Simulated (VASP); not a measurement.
# Rb3NaH4 (Pm-3m) in VASP: single point with PBEsol

Aim: the single point of Rb3NaH4 with PBEsol.

All numbers are computed with VASP 6.6.1; they aren't measurements. Logs are shortened: lines on timing, memory, paths and dates and some standing lists are left out, and cuts for length are marked.

### Step 1. The cell of the first run

The structure is cubic, space group Pm-3m (No. 221). The conventional cell has a = 5.844 Å, b = 5.844 Å, c = 5.844 Å, α = 90.00°, β = 90.00°, γ = 90.00°. Within 3.8 Å of Rb (site symmetry 4/mmm) lie 6 H at 2.92 Å. Within 3.8 Å of Na (site symmetry m-3m) lie 6 H at 2.92 Å. Within 3.8 Å of H (site symmetry 4/mmm) lie 4 Rb at 2.92 Å and 2 Na at 2.92 Å. H (site symmetry m-3m) has 6 Rb at 2.92 Å within 3.8 Å.

### Step 2. Single point, PBEsol

The input, INCAR:

```
PREC = Accurate ; ENCUT = 500
EDIFF = 1E-6 ; ISMEAR = 0
SIGMA = 0.01 ; LREAL = False
LASPH = True ; NELM = 120
ALGO = Normal ; ISIF = 2
LWAVE = False ; LCHARG = False
GGA = PS ; NBANDS = 29
GGA_COMPAT = False
```

The input, KPOINTS:

```
Automatic mesh
0
Gamma
  2 2 2
```

The input, POSCAR:

```
Rb3NaH4
1.0
    5.8440310000      0.0000000000      0.0000000000
    0.0000000000      5.8440310000      0.0000000000
    0.0000000000      0.0000000000      5.8440310000
Rb Na H
3 1 4
Direct
    0.0000000000      0.0000000000      0.5000000000
    0.0000000000      0.5000000000      0.0000000000
    0.5000000000      0.0000000000      0.0000000000
    0.5000000000      0.5000000000      0.5000000000
    0.5000000000      0.5000000000      0.0000000000
    0.5000000000      0.0000000000      0.5000000000
    0.0000000000      0.5000000000      0.5000000000
    0.0000000000      0.0000000000      0.0000000000
```

Potentials or basis: VASP PAW PBE potentials, release 64 (Rb_sv, Na_pv, H).

Command:

```console
$ cat potpaw_PBE.64/Rb_sv/POTCAR potpaw_PBE.64/Na_pv/POTCAR potpaw_PBE.64/H/POTCAR > POTCAR
$ mpirun -np 1 vasp_std > vasp.out
```

OUTCAR:

```text
PREC = Accurate
   ENCUT = 500
   EDIFF = 1E-6
   ISMEAR = 0
   LREAL = False
   LASPH = True
   NELM = 120
   ISIF = 2
   GGA = PS

 ion  position               nearest neighbor table
   1  0.000  0.000  0.500-   6 2.92   7 2.92   8 2.92   8 2.92   7 2.92   6 2.92   2 4.13   3 4.13
                             2 4.13   2 4.13   4 4.13   3 4.13   2 4.13   3 4.13   4 4.13   4 4.13
   2  0.000  0.500  0.000-   5 2.92   7 2.92   8 2.92   7 2.92   8 2.92   5 2.92   1 4.13   4 4.13
                             1 4.13   1 4.13   3 4.13   3 4.13   1 4.13   3 4.13   4 4.13   4 4.13
   3  0.500  0.000  0.000-   5 2.92   6 2.92   8 2.92   6 2.92   5 2.92   8 2.92   1 4.13   4 4.13
                             1 4.13   2 4.13   4 4.13   2 4.13   4 4.13   1 4.13   2 4.13   4 4.13
   4  0.500  0.500  0.500-   1 4.13   2 4.13   3 4.13   2 4.13   3 4.13   1 4.13   3 4.13   3 4.13
                             1 4.13   2 4.13   2 4.13   1 4.13
   5  0.500  0.500  0.000-   2 2.92   3 2.92   3 2.92   2 2.92
   6  0.500  0.000  0.500-   1 2.92   3 2.92   3 2.92   1 2.92
   7  0.000  0.500  0.500-   1 2.92   2 2.92   2 2.92   1 2.92
   8  0.000  0.000  0.000-   1 2.92   2 2.92   3 2.92   1 2.92   2 2.92   3 2.92

  LATTYP: Found a simple cubic cell.
 ALAT       =     5.8440310000

  Lattice vectors:

 A1 = (   5.8440310000,   0.0000000000,   0.0000000000)
 A2 = (   0.0000000000,   5.8440310000,   0.0000000000)
 A3 = (   0.0000000000,   0.0000000000,   5.8440310000)

Analysis of symmetry for initial positions (statically):
=====================================================================
 Subroutine PRICEL returns:
 Original cell was already a primitive cell.

 Routine SETGRP: Setting up the symmetry group for a
 simple cubic supercell.

 Subroutine GETGRP returns: Found 48 space group operations
 (whereof 48 operations were pure point group operations)
 out of a pool of 48 trial point group operations.

The static configuration has the point symmetry O_h .

Analysis of symmetry for dynamics (positions and initial velocities):
=====================================================================
 Subroutine PRICEL returns:
 Original cell was already a primitive cell.

 Routine SETGRP: Setting up the symmetry group for a
 simple cubic supercell.

 Subroutine GETGRP returns: Found 48 space group operations
 (whereof 48 operations were pure point group operations)
 out of a pool of 48 trial point group operations.

The dynamic configuration has the point symmetry O_h .

 Subroutine INISYM returns: Found 48 space group operations
 (whereof 48 operations are pure point group operations),
 and found     1 'primitive' translations

----------------------------------------------------------------------------------------

                                     Primitive cell

  volume of cell :     199.5894

  direct lattice vectors                    reciprocal lattice vectors
     5.844031000  0.000000000  0.000000000     0.171114767  0.000000000  0.000000000
     0.000000000  5.844031000  0.000000000     0.000000000  0.171114767  0.000000000
     0.000000000  0.000000000  5.844031000     0.000000000  0.000000000  0.171114767

  length of vectors
     5.844031000  5.844031000  5.844031000     0.171114767  0.171114767  0.171114767

  position of ions in fractional coordinates (direct lattice)
     0.000000000  0.000000000  0.500000000
     0.000000000  0.500000000  0.000000000
     0.500000000  0.000000000  0.000000000
     0.500000000  0.500000000  0.500000000
     0.500000000  0.500000000  0.000000000
     0.500000000  0.000000000  0.500000000
     0.000000000  0.500000000  0.500000000
     0.000000000  0.000000000  0.000000000

  ion indices of the primitive-cell ions
   primitive index   ion index
                 1           1
                 2           2
                 3           3
                 4           4
                 5           5
                 6           6
                 7           7
                 8           8

----------------------------------------------------------------------------------------

 KPOINTS: Automatic mesh

Automatic generation of k-mesh.
 Grid dimensions read from file:
 generate k-points for:    2    2    2

 Generating k-lattice:

  Cartesian coordinates                     Fractional coordinates (reciprocal lattice)
     0.085557383  0.000000000  0.000000000     0.500000000  0.000000000  0.000000000
     0.000000000  0.085557383  0.000000000     0.000000000  0.500000000  0.000000000
     0.000000000  0.000000000  0.085557383     0.000000000  0.000000000  0.500000000

  Length of vectors
     0.085557383  0.085557383  0.085557383

  Shift w.r.t. Gamma in fractional coordinates (k-lattice)
     0.000000000  0.000000000  0.000000000

 Subroutine IBZKPT returns following result:
 ===========================================

 Found      4 irreducible k-points:

 Following reciprocal coordinates:
            Coordinates               Weight
  0.000000  0.000000  0.000000      1.000000
  0.500000  0.000000  0.000000      3.000000
  0.500000  0.500000  0.000000      3.000000
  0.500000  0.500000  0.500000      1.000000
   k-points           NKPTS =      4   k-points in BZ     NKDIM =      4   number of bands    NBANDS=     29
   number of dos      NEDOS =    301   number of ions     NIONS =      8
   total plane-waves  NPLWV = 110592
   dimension x,y,z NGX =    48 NGY =   48 NGZ =   48
   dimension x,y,z NGXF=    96 NGYF=   96 NGZF=   96
   ions per type =               3   1   4
   NGX,Y,Z   is equivalent  to a cutoff of  13.65, 13.65, 13.65 a.u.
   NGXF,Y,Z  is equivalent  to a cutoff of  27.31, 27.31, 27.31 a.u.
 SYSTEM =  unknown system
   PREC   = accura    normal or accurate (medium, high low for compatibility)
   ISTART =      0    job   : 0-new  1-cont  2-samecut
   ICHARG =      2    charge: 1-file 2-atom 10-const
   ISPIN  =      1    spin polarized calculation?
   LNONCOLLINEAR =      F non collinear calculations
   LSORBIT =      F    spin-orbit coupling
   LASPH  =      T    aspherical Exc in radial PAW
   ENCUT  =  500.0 eV  36.75 Ry    6.06 a.u.  10.66 10.66 10.66*2*pi/ulx,y,z
   NELM   =    120;   NELMIN=  2; NELMDL= -5     # of ELM steps
   EDIFF  = 0.1E-05   stopping-criterion for ELM
   LREAL  =      F    real-space projection
   EDIFFG = 0.1E-04   stopping-criterion for IOM
   NSW    =      0    number of steps for IOM
   IBRION =     -1    ionic relax: 0-MD 1-quasi-New 2-CG
   NFREE  =      0    steps in history (QN), initial steepest desc. (CG)
   ISIF   =      2    stress and relaxation
   ISYM   =      2    0-nonsym 1-usesym 2-fastsym
   POTIM  = 0.5000    time-step for ionic-motion
   TEBEG  =    0.0;   TEEND  =   0.0 temperature during run
   PSTRESS=    0.0 pullay stress
   NELECT =      38.0000    total number of electrons
   NUPDOWN=      -1.0000    fix difference up-down
   EMIN   =  10.00;   EMAX   =-10.00  energy-range for DOS
   EFERMI =   0.00;   METHOD = LEGACY
   ISMEAR =     0;   SIGMA  =   0.01  broadening in eV -4-tet -1-fermi 0-gaus
   EFERMI_NEDOS =   21; number of points for ismear=-14 and -15
   IALGO  =     38    algorithm
   IMIX   =      4    mixing-type and parameters
     AMIX     =   0.40;   BMIX     =  1.00
     AMIX_MAG =   1.60;   BMIX_MAG =  1.00
  volume/ion in A,a.u.               =      24.95       168.36
  Fermi-wavevector in a.u.,A,eV,Ry     =   0.941796  1.779736 12.068092  0.886980
  Thomas-Fermi vector in A             =   2.069342
   LORBIT       =      0    0 simple, 1 ext, 2 COOP (PROOUT), +10 PAW based schemes
   GGA     = PS    functional components
   LHFCALC =     F    Hartree Fock is set to
   AEXX    =    0.0000 exact exchange contribution
   IVDW    =     0    specifies the selected vdW correction
   LEPSILON=     F    determine dielectric tensor
   LRPA    =     F    only Hartree local field effects (RPA)
 non-spin polarized calculation
 Gauss-broadening in eV      SIGMA  =   0.01
  energy-cutoff  :      500.00
  volume of cell :      199.59
 maximum number of plane-waves:      5112
 NGX is ok and might be reduce to    48
   NGX = 21   NGY = 21   NGZ = 21

 number of electron      38.0000014 magnetization

 Free energy of the ion-electron system (eV)
  ---------------------------------------------------
  ext. energy  EPLUGINS =         0.00000000
  ---------------------------------------------------
  free energy    TOTEN  =       -18.43609668 eV

  energy without entropy =      -18.43609668  energy(sigma->0) =      -18.43609668

 E-fermi :  -0.8707     XC(G=0):  -7.1920

 val. band max:       -0.9371883884   @ k =   0.5000   0.5000   0.5000
 cond. band min:       0.4642816433   @ k =   0.5000   0.5000   0.5000
 fundamental gap:      1.4014700318
 Fermi energy:        -0.8707060309

 k-point     1 :       0.0000    0.0000    0.0000
  band No.  band energies     occupation
      1     -27.0670      2.00000
      2     -27.0094      2.00000
      3     -27.0094      2.00000
      4     -24.8038      2.00000
      5     -24.8038      2.00000
      6     -24.8038      2.00000
[... 21 lines left out ...]
     28       6.4965      0.00000
     29       6.4965      0.00000

 k-point     2 :       0.5000    0.0000    0.0000
  band No.  band energies     occupation
      1     -27.0476      2.00000
      2     -27.0285      2.00000
      3     -27.0092      2.00000
      4     -24.8038      2.00000
      5     -24.8038      2.00000
      6     -24.8038      2.00000
[... 21 lines left out ...]
     28       5.2256      0.00000
     29       5.3450      0.00000

 k-point     3 :       0.5000    0.5000    0.0000
  band No.  band energies     occupation
      1     -27.0282      2.00000
      2     -27.0282      2.00000
      3     -27.0282      2.00000
      4     -24.8039      2.00000
      5     -24.8039      2.00000
      6     -24.8038      2.00000
[... 21 lines left out ...]
     28       5.7359      0.00000
     29       5.7362      0.00000

 k-point     4 :       0.5000    0.5000    0.5000
  band No.  band energies     occupation
      1     -27.0278      2.00000
      2     -27.0278      2.00000
      3     -27.0278      2.00000
      4     -24.8039      2.00000
      5     -24.8039      2.00000
      6     -24.8039      2.00000
[... 21 lines left out ...]
     28       5.6367      0.00000
     29       5.6367      0.00000

------------------------ aborting loop because EDIFF is reached ----------------------------------------

  FORCE on cell =-STRESS in cart. coord.  units (eV):
  Direction    XX          YY          ZZ          XY          YZ          ZX
  --------------------------------------------------------------------------------------
  -------------------------------------------------------------------------------------
  Total       -0.5792290     -0.5792290     -0.5792290      0.0000000     -0.0000000     -0.0000000
  in kB       -4.6496830     -4.6496830     -4.6496830      0.0000000     -0.0000000     -0.0000000
  external PRESSURE =      -4.6496830 kB  Pullay stress =       0.0000000 kB

 VOLUME and BASIS-vectors are now :
 -----------------------------------------------------------------------------
  energy-cutoff  :      500.00
  volume of cell :      199.59
      direct lattice vectors                 reciprocal lattice vectors
     5.844031000  0.000000000  0.000000000     0.171114767  0.000000000  0.000000000
     0.000000000  5.844031000  0.000000000     0.000000000  0.171114767  0.000000000
     0.000000000  0.000000000  5.844031000     0.000000000  0.000000000  0.171114767

 POSITION                                       TOTAL-FORCE (eV/Angst)
 -----------------------------------------------------------------------------------
      0.00000      0.00000      2.92202         0.000000      0.000000      0.000000
      0.00000      2.92202      0.00000         0.000000      0.000000      0.000000
      2.92202      0.00000      0.00000         0.000000      0.000000      0.000000
      2.92202      2.92202      2.92202         0.000000      0.000000      0.000000
      2.92202      2.92202      0.00000         0.000000      0.000000      0.000000
      2.92202      0.00000      2.92202         0.000000      0.000000      0.000000
      0.00000      2.92202      2.92202         0.000000      0.000000      0.000000
      0.00000      0.00000      0.00000         0.000000      0.000000      0.000000
 -----------------------------------------------------------------------------------
    total drift:                                0.000000      0.000000      0.000000

  FREE ENERGIE OF THE ION-ELECTRON SYSTEM (eV)
  ---------------------------------------------------
  free  energy   TOTEN  =       -18.4360966788 eV

  energy  without entropy=      -18.4360966788  energy(sigma->0) =      -18.43609668
```

It took 37 s on 1 thread of Intel Xeon (Emerald Rapids), shared host; peak memory 0.31 GiB.

What came out:

```yaml
Free_energy: -18.4361 eV
Pressure: -0.5 GPa
Band_gap_on_the_k_mesh: 1.40 eV
```

Caveat: the k points lie up to 0.54 Å⁻¹ apart; the PAW data sets were made with another functional, which shifts forces and pressure a little. A k mesh can miss the band edges.
